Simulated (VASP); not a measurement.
# SiTe2 (P-3m1) in VASP: single point with PBEsol

Aim: the single point of SiTe2 with PBEsol.

All numbers are computed with VASP 6.6.1; they aren't measurements. Logs are shortened: lines on timing, memory, paths and dates and some standing lists are left out, and cuts for length are marked.

### Step 1. The cell of the first run

It takes space group P-3m1 (No. 164, trigonal). The conventional cell has a = 3.800 Å, b = 3.800 Å, c = 7.079 Å, α = 90.00°, β = 90.00°, γ = 120.00°. Si (site symmetry -3m) has 6 Te at 2.72 Å within 3.6 Å. Te (site symmetry 3m) has 3 Si at 2.72 Å within 3.6 Å.

### Step 2. Single point, PBEsol

The input, INCAR:

```
PREC = Accurate
ENCUT = 500
EDIFF = 1E-6
ISMEAR = -1
SIGMA = 0.05
LREAL = F
LASPH = T
NELM = 120
ALGO = Normal
ISIF = 2
LWAVE = F
LCHARG = T
GGA = PS
LELF = T
LVHAR = T
NBANDS = 15
GGA_COMPAT = F
```

The input, KPOINTS:

```
regular mesh
0
Gamma
  6 6 4
```

The input, POSCAR:

```
SiTe2
1.0
    3.8004703700      0.0000000000      0.0000000000
   -1.9002351900      3.2913038900      0.0000000000
    0.0000000000      0.0000000000      7.0790864000
Si Te
1 2
Direct
    0.0000000000      0.0000000000      0.0000000000
    0.3333333300      0.6666666687      0.7734084006
    0.6666666727      0.3333333313      0.2265915994
```

Potentials or basis: VASP PAW PBE potentials, release 64 (Si, Te).

Run with:

```bash
$ cat potpaw_PBE.64/Si/POTCAR potpaw_PBE.64/Te/POTCAR > POTCAR
$ mpirun -np 1 vasp_std > vasp.out
```

OUTCAR:

```text
PREC = Accurate
   ENCUT = 500
   EDIFF = 1E-6
   ISMEAR = -1
   LREAL = F
   LASPH = T
   NELM = 120
   ISIF = 2
   GGA = PS

 ion  position               nearest neighbor table
   1  0.000  0.000  0.000-   3 2.72   2 2.72   2 2.72   3 2.72   2 2.72   3 2.72
   2  0.333  0.667  0.773-   1 2.72   1 2.72   1 2.72
   3  0.667  0.333  0.227-   1 2.72   1 2.72   1 2.72

  LATTYP: Found a hexagonal cell.
 ALAT       =     3.8004703700
 C/A-ratio  =     1.8626869074

  Lattice vectors:

 A1 = (   3.8004703700,   0.0000000000,   0.0000000000)
 A2 = (  -1.9002351900,   3.2913038900,   0.0000000000)
 A3 = (   0.0000000000,   0.0000000000,   7.0790864000)

Analysis of symmetry for initial positions (statically):
=====================================================================
 Subroutine PRICEL returns:
 Original cell was already a primitive cell.

 Routine SETGRP: Setting up the symmetry group for a
 hexagonal supercell.

 Subroutine GETGRP returns: Found 12 space group operations
 (whereof 12 operations were pure point group operations)
 out of a pool of 24 trial point group operations.

The static configuration has the point symmetry D_3d.

Analysis of symmetry for dynamics (positions and initial velocities):
=====================================================================
 Subroutine PRICEL returns:
 Original cell was already a primitive cell.

 Routine SETGRP: Setting up the symmetry group for a
 hexagonal supercell.

 Subroutine GETGRP returns: Found 12 space group operations
 (whereof 12 operations were pure point group operations)
 out of a pool of 24 trial point group operations.

The dynamic configuration has the point symmetry D_3d.

 Subroutine INISYM returns: Found 12 space group operations
 (whereof 12 operations are pure point group operations),
 and found     1 'primitive' translations

----------------------------------------------------------------------------------------

                                     Primitive cell

  volume of cell :      88.5488

  direct lattice vectors                    reciprocal lattice vectors
     3.800470370  0.000000000  0.000000000     0.263125325  0.151915477  0.000000000
    -1.900235190  3.291303890  0.000000000     0.000000000  0.303830954  0.000000000
     0.000000000  0.000000000  7.079086400     0.000000000  0.000000000  0.141261166

  length of vectors
     3.800470370  3.800470375  7.079086400     0.303830954  0.303830954  0.141261166

[... 91 lines left out ...]
   PSTRESS=    0.0 pullay stress
   NELECT =      16.0000    total number of electrons
   NUPDOWN=      -1.0000    fix difference up-down
   EMIN   =  10.00;   EMAX   =-10.00  energy-range for DOS
   EFERMI =   0.00;   METHOD = LEGACY
   ISMEAR =    -1;   SIGMA  =   0.05  broadening in eV -4-tet -1-fermi 0-gaus
   EFERMI_NEDOS =   21; number of points for ismear=-14 and -15
   IALGO  =     38    algorithm
   IMIX   =      4    mixing-type and parameters
     AMIX     =   0.40;   BMIX     =  1.00
     AMIX_MAG =   1.60;   BMIX_MAG =  1.00
  volume/ion in A,a.u.               =      29.52       199.19
  Fermi-wavevector in a.u.,A,eV,Ry     =   0.925523  1.748985 11.654658  0.856593
  Thomas-Fermi vector in A             =   2.051387
   LORBIT       =      0    0 simple, 1 ext, 2 COOP (PROOUT), +10 PAW based schemes
   GGA     = PS    functional components
   LHFCALC =     F    Hartree Fock is set to
   AEXX    =    0.0000 exact exchange contribution
   IVDW    =     0    specifies the selected vdW correction
   LEPSILON=     F    determine dielectric tensor
   LRPA    =     F    only Hartree local field effects (RPA)
 non-spin polarized calculation
  energy-cutoff  :      500.00
  volume of cell :       88.55
 maximum number of plane-waves:      2265
   NGX = 13   NGY = 13   NGZ = 25

 number of electron      16.0000001 magnetization

 Free energy of the ion-electron system (eV)
  ---------------------------------------------------
  ext. energy  EPLUGINS =         0.00000000
  ---------------------------------------------------
  free energy    TOTEN  =       -12.72595326 eV

  energy without entropy =      -12.71085895  energy(sigma->0) =      -12.71840611

 E-fermi :   5.4627     XC(G=0):  -9.1530

 val. band max:        5.3708733472   @ k =   0.0000   0.0000   0.5000
 cond. band min:       5.4807660314   @ k =   0.3333   0.0000   0.5000
 fundamental gap:      0.1098926842
 Fermi energy:         5.4627452353

 k-point     1 :       0.0000    0.0000    0.0000
  band No.  band energies     occupation
      1      -8.0330      2.00000
      2      -6.0709      2.00000
      3      -0.9610      2.00000
      4       4.4581      2.00000
      5       4.7763      2.00000
      6       4.7763      2.00000
      7       5.3196      1.89205
      8       5.3196      1.89205
      9       6.3135      0.00000
     10       8.4564      0.00000
     11       8.7124      0.00000
     12       8.7124      0.00000
     13      10.2330      0.00000
     14      12.0283      0.00000
[... 401 lines left out ...]
      2      -5.2103      2.00000
      3      -2.7258      2.00000
      4       0.7915      2.00000
      5       0.7915      2.00000
      6       1.0416      2.00000
      7       4.3680      2.00000
      8       4.3680      2.00000
      9       6.4400      0.00000
     10       8.8367      0.00000
     11       8.8367      0.00000
     12       9.3635      0.00000
     13      12.4370      0.00000
     14      12.4370      0.00000
     15      13.0139      0.00000

------------------------ aborting loop because EDIFF is reached ----------------------------------------

  FORCE on cell =-STRESS in cart. coord.  units (eV):
  Direction    XX          YY          ZZ          XY          YZ          ZX
  --------------------------------------------------------------------------------------
  -------------------------------------------------------------------------------------
  Total       -1.0940676     -1.0940676     -0.1665320      0.0000000     -0.0000000      0.0000000
  in kB      -19.7957612    -19.7957613     -3.0131853      0.0000000     -0.0000000      0.0000000
  external PRESSURE =     -14.2015693 kB  Pullay stress =       0.0000000 kB

 VOLUME and BASIS-vectors are now :
 -----------------------------------------------------------------------------
  energy-cutoff  :      500.00
  volume of cell :       88.55
      direct lattice vectors                 reciprocal lattice vectors
     3.800470370  0.000000000  0.000000000     0.263125325  0.151915477  0.000000000
    -1.900235190  3.291303890  0.000000000     0.000000000  0.303830954  0.000000000
     0.000000000  0.000000000  7.079086400     0.000000000  0.000000000  0.141261166

 POSITION                                       TOTAL-FORCE (eV/Angst)
 -----------------------------------------------------------------------------------
      0.00000      0.00000      0.00000        -0.000000      0.000000      0.000000
     -0.00000      2.19420      5.47502        -0.000000      0.000000     -0.084589
      1.90024      1.09710      1.60406         0.000000      0.000000      0.084589
 -----------------------------------------------------------------------------------
    total drift:                               -0.000003      0.000000      0.000000

  FREE ENERGIE OF THE ION-ELECTRON SYSTEM (eV)
  ---------------------------------------------------
  free  energy   TOTEN  =       -12.7259532637 eV

  energy  without entropy=      -12.7108589515  energy(sigma->0) =      -12.71840611
```

It took 46 s on 1 thread of Intel Xeon 8259CL, shared host; peak memory 0.2 GiB.

Results:

| Quantity | Value |
| --- | --- |
| Free energy | -12.7260 eV |
| Pressure | -1.4 GPa |
| Largest force | 0.085 eV/Å |
| Band gap on the k mesh | zero (bands 8 and 9 overlap by 0.80 eV) |

Forces in eV/Å, atoms in the order of the input:
```
Si   0.000  0.000  0.000
Te   0.000  0.000 -0.085
Te   0.000  0.000  0.085
```

Stress tensor (GPa, compression positive):
```
-1.98  0.00  0.00
 0.00 -1.98  0.00
 0.00  0.00 -0.30
```

Levels at points of the mesh, in eV from the Fermi level:
```
           k point  band 5  band 6  band 7  band 8  band 9  band 10  band 11  band 12
(0.00, 0.00, 0.00)   -0.69   -0.69   -0.14   -0.14    0.85     2.99     3.25     3.25
(0.50, 0.00, 0.00)   -3.26   -2.90   -1.79   -0.52   -0.24     2.77     3.85     4.19
(0.00, 0.00, 0.50)   -0.70   -0.70   -0.09   -0.09    1.63     2.83     3.12     3.12
(0.50, 0.00, 0.50)   -2.85   -2.70   -1.27   -0.75   -0.68     2.62     3.47     3.85
```

Caveat: the PAW data sets were made with another functional, which shifts forces and pressure a little; spin-orbit coupling is left out, which moves the levels of the heavy elements; this functional lacks dispersion, which binds layers or chains, so the pressure and a relaxed spacing across them are unreliable.

The gap in the log of VASP goes by the Fermi energy; the results here count the filled bands.